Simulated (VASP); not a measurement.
# YbSi2Pd2 (I4/mmm) in VASP: single point with r2SCAN

Aim: the single point of YbSi2Pd2 with r2SCAN.

All numbers are computed with VASP 6.6.1; they aren't measurements. Logs are shortened: lines on timing, memory, paths and dates and some standing lists are left out, and cuts for length are marked.

### Step 1. The cell of the first run

The structure is tetragonal, space group I4/mmm (No. 139). The conventional cell has a = 4.128 Å, b = 4.128 Å, c = 9.945 Å, α = 90.00°, β = 90.00°, γ = 90.00°. Pd (site symmetry -4m2) has 4 Si at 2.41 Å and 4 Pd at 2.92 Å within 3.2 Å. Within 4.2 Å of Yb (site symmetry 4/mmm) lie 10 Si at 3.17 to 3.73 Å and 8 Pd at 3.23 Å and 4 Yb at 4.13 Å. Within 3.2 Å of Si (site symmetry 4mm) lie 4 Pd at 2.41 Å and 1 Si at 2.49 Å and 4 Yb at 3.17 Å.

### Step 2. Single point, r2SCAN

POSCAR reads:

```
YbSi2Pd2
1.0
   -2.0639340100      2.0639340100      4.9726175400
    2.0639340100     -2.0639340100      4.9726175400
    2.0639340100      2.0639340100     -4.9726175400
Pd Yb Si
2 1 2
Direct
    0.7500000000      0.2500000000      0.5000000000
    0.2500000000      0.7500000000      0.5000000000
    0.0000000000      0.0000000000      0.0000000000
    0.3750000000      0.3750000000      0.0000000000
    0.6250000000      0.6250000000      0.0000000000
```

INCAR.step1 reads:

```
SYSTEM = YbSi2Pd2
  PREC = Accurate
  ENCUT = 520
  ISMEAR = -1
  SIGMA = 0.1
  LREAL = .False.
  LASPH = .True.
  NELM = 60
  NBANDS = 34
  GGA = PE
  ALGO = Normal
  EDIFF = 1E-4
  LWAVE = .True.
  LCHARG = .False.
```

INCAR.step2 reads:

```
SYSTEM = YbSi2Pd2
  PREC = Accurate
  ENCUT = 520
  EDIFF = 1E-7
  ISMEAR = -1
  SIGMA = 0.1
  LREAL = .False.
  LASPH = .True.
  NELM = 60
  ALGO = Normal
  ISIF = 2
  LWAVE = .False.
  LCHARG = .False.
  METAGGA = R2SCAN
  LMIXTAU = .True.
  NBANDS = 34
  ISTART = 1
```

KPOINTS reads:

```
Automatic mesh
0
Gamma
  6 6 6
  0 0 0
```

Potentials or basis: VASP PAW PBE potentials, release 64 (Pd, Yb, Si).

On the command line:

```
cat potpaw_PBE.64/Pd/POTCAR potpaw_PBE.64/Yb/POTCAR potpaw_PBE.64/Si/POTCAR > POTCAR
cp INCAR.step1 INCAR
mpirun -np 1 vasp_std > vasp.out
cp INCAR.step2 INCAR
mpirun -np 1 vasp_std > vasp.out
```

OUTCAR:

```text
SYSTEM = YbSi2Pd2
   PREC = Accurate
   ENCUT = 520
   EDIFF = 1E-7
   ISMEAR = -1
   LREAL = .False.
   LASPH = .True.
   NELM = 60
   ISIF = 2
   METAGGA = R2SCAN
   ISTART = 1

 ion  position               nearest neighbor table
   1  0.750  0.250  0.500-   4 2.41   5 2.41   4 2.41   5 2.41   2 2.92   2 2.92   2 2.92   2 2.92
                             3 3.23   3 3.23   3 3.23   3 3.23
   2  0.250  0.750  0.500-   4 2.41   5 2.41   4 2.41   5 2.41   1 2.92   1 2.92   1 2.92   1 2.92
                             3 3.23   3 3.23   3 3.23   3 3.23
   3  0.000  0.000  0.000-   4 3.17   5 3.17   5 3.17   5 3.17   5 3.17   4 3.17   4 3.17   4 3.17
                             1 3.23   2 3.23   1 3.23   2 3.23   1 3.23   1 3.23   2 3.23   2 3.23
   4  0.375  0.375  0.000-   1 2.41   2 2.41   2 2.41   1 2.41   5 2.49   3 3.17   3 3.17   3 3.17
                             3 3.17
   5  0.625  0.625  0.000-   2 2.41   1 2.41   1 2.41   2 2.41   4 2.49   3 3.17   3 3.17   3 3.17
                             3 3.17

  LATTYP: Found a body centered tetragonal cell.
 ALAT       =     4.1278680200
 C/A-ratio  =     2.4092909540

  Lattice vectors:

 A1 = (  -2.0639340100,   2.0639340100,   4.9726175400)
 A2 = (   2.0639340100,  -2.0639340100,   4.9726175400)
 A3 = (   2.0639340100,   2.0639340100,  -4.9726175400)

Analysis of symmetry for initial positions (statically):
=====================================================================
 Subroutine PRICEL returns:
 Original cell was already a primitive cell.

 Routine SETGRP: Setting up the symmetry group for a
 body centered tetragonal supercell.

 Subroutine GETGRP returns: Found 16 space group operations
 (whereof 16 operations were pure point group operations)
 out of a pool of 16 trial point group operations.

The static configuration has the point symmetry D_4h.

Analysis of symmetry for dynamics (positions and initial velocities):
=====================================================================
 Subroutine PRICEL returns:
 Original cell was already a primitive cell.

 Routine SETGRP: Setting up the symmetry group for a
 body centered tetragonal supercell.

 Subroutine GETGRP returns: Found 16 space group operations
 (whereof 16 operations were pure point group operations)
 out of a pool of 16 trial point group operations.

The dynamic configuration has the point symmetry D_4h.

 Subroutine INISYM returns: Found 16 space group operations
 (whereof 16 operations are pure point group operations),
 and found     1 'primitive' translations

----------------------------------------------------------------------------------------

                                     Primitive cell

  volume of cell :      84.7299

  direct lattice vectors                    reciprocal lattice vectors
    -2.063934010  2.063934010  4.972617540     0.000000000  0.242255807  0.100550665
     2.063934010 -2.063934010  4.972617540     0.242255807  0.000000000  0.100550665
     2.063934010  2.063934010 -4.972617540     0.242255807  0.242255807  0.000000000

  length of vectors
     5.765984079  5.765984079  5.765984079     0.262294324  0.262294324  0.342601448

  position of ions in fractional coordinates (direct lattice)
     0.750000000  0.250000000  0.500000000
     0.250000000  0.750000000  0.500000000
     0.000000000  0.000000000  0.000000000
     0.375000000  0.375000000  0.000000000
     0.625000000  0.625000000  0.000000000

  ion indices of the primitive-cell ions
   primitive index   ion index
                 1           1
                 2           2
                 3           3
                 4           4
                 5           5

----------------------------------------------------------------------------------------

 KPOINTS: Automatic mesh

Automatic generation of k-mesh.
 Grid dimensions read from file:
 generate k-points for:    6    6    6

 Generating k-lattice:

  Cartesian coordinates                     Fractional coordinates (reciprocal lattice)
     0.000000000  0.040375968  0.016758444     0.166666667  0.000000000  0.000000000
     0.040375968  0.000000000  0.016758444     0.000000000  0.166666667  0.000000000
     0.040375968  0.040375968  0.000000000     0.000000000  0.000000000  0.166666667

  Length of vectors
     0.043715721  0.043715721  0.057100241

  Shift w.r.t. Gamma in fractional coordinates (k-lattice)
     0.000000000  0.000000000  0.000000000

 Subroutine IBZKPT returns following result:
 ===========================================

 Found     30 irreducible k-points:

 Following reciprocal coordinates:
            Coordinates               Weight
  0.000000  0.000000  0.000000      1.000000
  0.166667 -0.000000  0.000000      8.000000
  0.333333 -0.000000  0.000000      8.000000
  0.500000 -0.000000  0.000000      4.000000
  0.166667  0.166667  0.000000      8.000000
  0.333333  0.166667  0.000000     16.000000
[... 16 lines left out ...]
 -0.333333 -0.333333  0.166667      8.000000
 -0.166667 -0.333333  0.166667      8.000000
 [... further k-points ...]
   k-points           NKPTS =     30   k-points in BZ     NKDIM =     30   number of bands    NBANDS=     34
   number of dos      NEDOS =    301   number of ions     NIONS =      5
   total plane-waves  NPLWV = 110592
   dimension x,y,z NGX =    48 NGY =   48 NGZ =   48
   dimension x,y,z NGXF=    96 NGYF=   96 NGZF=   96
   ions per type =               2   1   2
   NGX,Y,Z   is equivalent  to a cutoff of  13.84, 13.84, 13.84 a.u.
   NGXF,Y,Z  is equivalent  to a cutoff of  27.68, 27.68, 27.68 a.u.
 SYSTEM =  YbSi2Pd2
   PREC   = accura    normal or accurate (medium, high low for compatibility)
   ISTART =      1    job   : 0-new  1-cont  2-samecut
   ICHARG =      0    charge: 1-file 2-atom 10-const
   ISPIN  =      1    spin polarized calculation?
   LNONCOLLINEAR =      F non collinear calculations
   LSORBIT =      F    spin-orbit coupling
   LASPH  =      T    aspherical Exc in radial PAW
   ENCUT  =  520.0 eV  38.22 Ry    6.18 a.u.  10.72 10.72 10.72*2*pi/ulx,y,z
   NELM   =     60;   NELMIN=  2; NELMDL=  0     # of ELM steps
   EDIFF  = 0.1E-06   stopping-criterion for ELM
   LREAL  =      F    real-space projection
   EDIFFG = 0.1E-05   stopping-criterion for IOM
   NSW    =      0    number of steps for IOM
   IBRION =     -1    ionic relax: 0-MD 1-quasi-New 2-CG
   NFREE  =      0    steps in history (QN), initial steepest desc. (CG)
   ISIF   =      2    stress and relaxation
   ISYM   =      2    0-nonsym 1-usesym 2-fastsym
   POTIM  = 0.5000    time-step for ionic-motion
   TEBEG  =    0.0;   TEEND  =   0.0 temperature during run
   PSTRESS=    0.0 pullay stress
   NELECT =      52.0000    total number of electrons
   NUPDOWN=      -1.0000    fix difference up-down
   EMIN   =  10.00;   EMAX   =-10.00  energy-range for DOS
   EFERMI =   0.00;   METHOD = LEGACY
   ISMEAR =    -1;   SIGMA  =   0.10  broadening in eV -4-tet -1-fermi 0-gaus
   EFERMI_NEDOS =   21; number of points for ismear=-14 and -15
   IALGO  =     38    algorithm
   IMIX   =      4    mixing-type and parameters
     AMIX     =   0.40;   BMIX     =  1.00
     AMIX_MAG =   1.60;   BMIX_MAG =  1.00
  volume/ion in A,a.u.               =      16.95       114.36
  Fermi-wavevector in a.u.,A,eV,Ry     =   1.391224  2.629032 26.334133  1.935504
  Thomas-Fermi vector in A             =   2.515084
   LORBIT       =      0    0 simple, 1 ext, 2 COOP (PROOUT), +10 PAW based schemes
   METAGGA = R2SCAN    functional components
   LHFCALC =     F    Hartree Fock is set to
   AEXX    =    0.0000 exact exchange contribution
   IVDW    =     0    specifies the selected vdW correction
   LEPSILON=     F    determine dielectric tensor
   LRPA    =     F    only Hartree local field effects (RPA)
 non-spin polarized calculation
  energy-cutoff  :      520.00
  volume of cell :       84.73
 maximum number of plane-waves:      2307
 NGX is ok and might be reduce to    48
   NGX = 21   NGY = 21   NGZ = 21

 number of electron      52.0000003 magnetization

 Free energy of the ion-electron system (eV)
  ---------------------------------------------------
  ext. energy  EPLUGINS =         0.00000000
  ---------------------------------------------------
  free energy    TOTEN  =      -103.43225448 eV

  energy without entropy =     -103.26158034  energy(sigma->0) =     -103.34691741

 E-fermi :   7.7409     XC(G=0): -12.5572

 val. band max:        7.7311653475   @ k =  -0.1667   0.5000   0.1667
 cond. band min:       7.7709382952   @ k =   0.5000  -0.0000   0.0000
 fundamental gap:      0.0397729476
 Fermi energy:         7.7408697683

 k-point     1 :       0.0000    0.0000    0.0000
  band No.  band energies     occupation
      1     -45.4059      2.00000
      2     -17.0746      2.00000
      3     -17.0461      2.00000
      4     -17.0461      2.00000
      5      -3.6244      2.00000
      6      -0.6791      2.00000
[... 26 lines left out ...]
     33      13.2083      0.00000
     34      13.7082      0.00000

 k-point     2 :       0.1667   -0.0000    0.0000
  band No.  band energies     occupation
      1     -45.4056      2.00000
      2     -17.0736      2.00000
      3     -17.0642      2.00000
      4     -17.0440      2.00000
      5      -3.3477      2.00000
      6      -0.6737      2.00000
[... 26 lines left out ...]
     33      13.5550      0.00000
     34      13.6333      0.00000

 k-point     3 :       0.3333   -0.0000    0.0000
  band No.  band energies     occupation
      1     -45.4050      2.00000
      2     -17.1001      2.00000
      3     -17.0715      2.00000
      4     -17.0398      2.00000
      5      -2.6589      2.00000
      6      -0.7397      2.00000
[... 26 lines left out ...]
     33      13.9794      0.00000
     34      14.0686      0.00000

 k-point     4 :       0.5000   -0.0000    0.0000
  band No.  band energies     occupation
      1     -45.4047      2.00000
      2     -17.1178      2.00000
      3     -17.0704      2.00000
      4     -17.0377      2.00000
      5      -2.1652      2.00000
      6      -0.8859      2.00000
[... 26 lines left out ...]
     33      13.1809      0.00000
     34      14.0687      0.00000

 k-point     5 :       0.1667    0.1667    0.0000
  band No.  band energies     occupation
      1     -45.4053      2.00000
      2     -17.0734      2.00000
      3     -17.0631      2.00000
      4     -17.0601      2.00000
      5      -3.0254      2.00000
      6      -0.7673      2.00000
[... 621 lines left out ...]
 k-point    22 :      -0.1667    0.5000    0.1667
  band No.  band energies     occupation
      1     -45.4050      2.00000
      2     -17.0998      2.00000
      3     -17.0738      2.00000
      4     -17.0396      2.00000
      5      -2.3435      2.00000
      6      -1.1541      2.00000
[... 26 lines left out ...]
     33      13.4568      0.00000
     34      13.4813      0.00000

 k-point    23 :      -0.3333   -0.3333    0.1667
  band No.  band energies     occupation
      1     -45.4053      2.00000
      2     -17.0768      2.00000
      3     -17.0622      2.00000
      4     -17.0602      2.00000
      5      -2.6256      2.00000
      6      -1.3159      2.00000
[... 26 lines left out ...]
     33      13.4077      0.00000
     34      13.4519      0.00000

 k-point    24 :      -0.1667   -0.3333    0.1667
  band No.  band energies     occupation
      1     -45.4056      2.00000
      2     -17.0772      2.00000
      3     -17.0637      2.00000
      4     -17.0437      2.00000
      5      -3.0437      2.00000
      6      -1.1323      2.00000
[... 26 lines left out ...]
     33      13.3237      0.00000
     34      13.5230      0.00000

 [... further k-points ...]
[... 5 lines left out ...]
  --------------------------------------------------------------------------------------
  -------------------------------------------------------------------------------------
  Total        1.9036534      1.9036534     -0.2747970      0.0000000      0.0000000      0.0000000
  in kB       35.9966259     35.9966259     -5.1961998      0.0000000      0.0000000      0.0000000
  external PRESSURE =      22.2656840 kB  Pullay stress =       0.0000000 kB

 VOLUME and BASIS-vectors are now :
 -----------------------------------------------------------------------------
  energy-cutoff  :      520.00
  volume of cell :       84.73
      direct lattice vectors                 reciprocal lattice vectors
    -2.063934010  2.063934010  4.972617540     0.000000000  0.242255807  0.100550665
     2.063934010 -2.063934010  4.972617540     0.242255807  0.000000000  0.100550665
     2.063934010  2.063934010 -4.972617540     0.242255807  0.242255807  0.000000000

 POSITION                                       TOTAL-FORCE (eV/Angst)
 -----------------------------------------------------------------------------------
      0.00000      2.06393      2.48631        -0.000000     -0.000000      0.000000
      2.06393      0.00000      2.48631        -0.000000     -0.000000     -0.000000
      0.00000      0.00000      0.00000        -0.000000     -0.000000      0.000000
      0.00000      0.00000      3.72946         0.000000      0.000000      1.088247
      0.00000      0.00000      6.21577         0.000000      0.000000     -1.088247
 -----------------------------------------------------------------------------------
    total drift:                                0.000000     -0.000000      0.000000

  FREE ENERGIE OF THE ION-ELECTRON SYSTEM (eV)
  ---------------------------------------------------
  free  energy   TOTEN  =      -103.4322544796 eV

  energy  without entropy=     -103.2615803373  energy(sigma->0) =     -103.34691741
```

Wall time 9.3 min (1 thread of Intel Xeon 6975P-C (Granite Rapids), shared host); peak memory 0.43 GiB.

What came out:

* Free energy: -103.4323 eV
* Pressure: 2.2 GPa
* Largest force: 1.088 eV/Å
* Band gap on the k mesh: zero (band 26 reaches 8.79 eV, above the bottom of band 27 at 7.29 eV)

Forces on the atoms (eV/Å):
```
Pd   0.000  0.000  0.000
Pd   0.000  0.000  0.000
Yb   0.000  0.000  0.000
Si   0.000  0.000  1.088
Si   0.000  0.000 -1.088
```

Stress tensor (GPa, compression positive):
```
 3.60  0.00  0.00
 0.00  3.60  0.00
 0.00  0.00 -0.52
```

Levels at points of the mesh, in eV from the Fermi level:
| k point | band 24 | band 25 | band 26 | band 27 | band 28 | band 29 |
| --- | --- | --- | --- | --- | --- | --- |
| (0.00, 0.00, 0.00) | -0.44 | -0.44 | -0.43 | 0.52 | 2.03 | 2.03 |
| (0.50, 0.00, 0.00) | -0.44 | -0.39 | 0.03 | 1.84 | 2.33 | 3.09 |
| (0.50, 0.50, 0.00) | -0.49 | -0.46 | -0.46 | -0.45 | -0.42 | 3.38 |
| (0.50, 0.50, 0.50) | -0.30 | -0.30 | 0.52 | 1.46 | 3.93 | 4.10 |

Caveat: the PAW data sets were made with another functional, which shifts forces and pressure a little; spin-orbit coupling is left out, which moves the levels of the heavy elements; without U or exact exchange the f levels are misplaced, which can shift volumes.
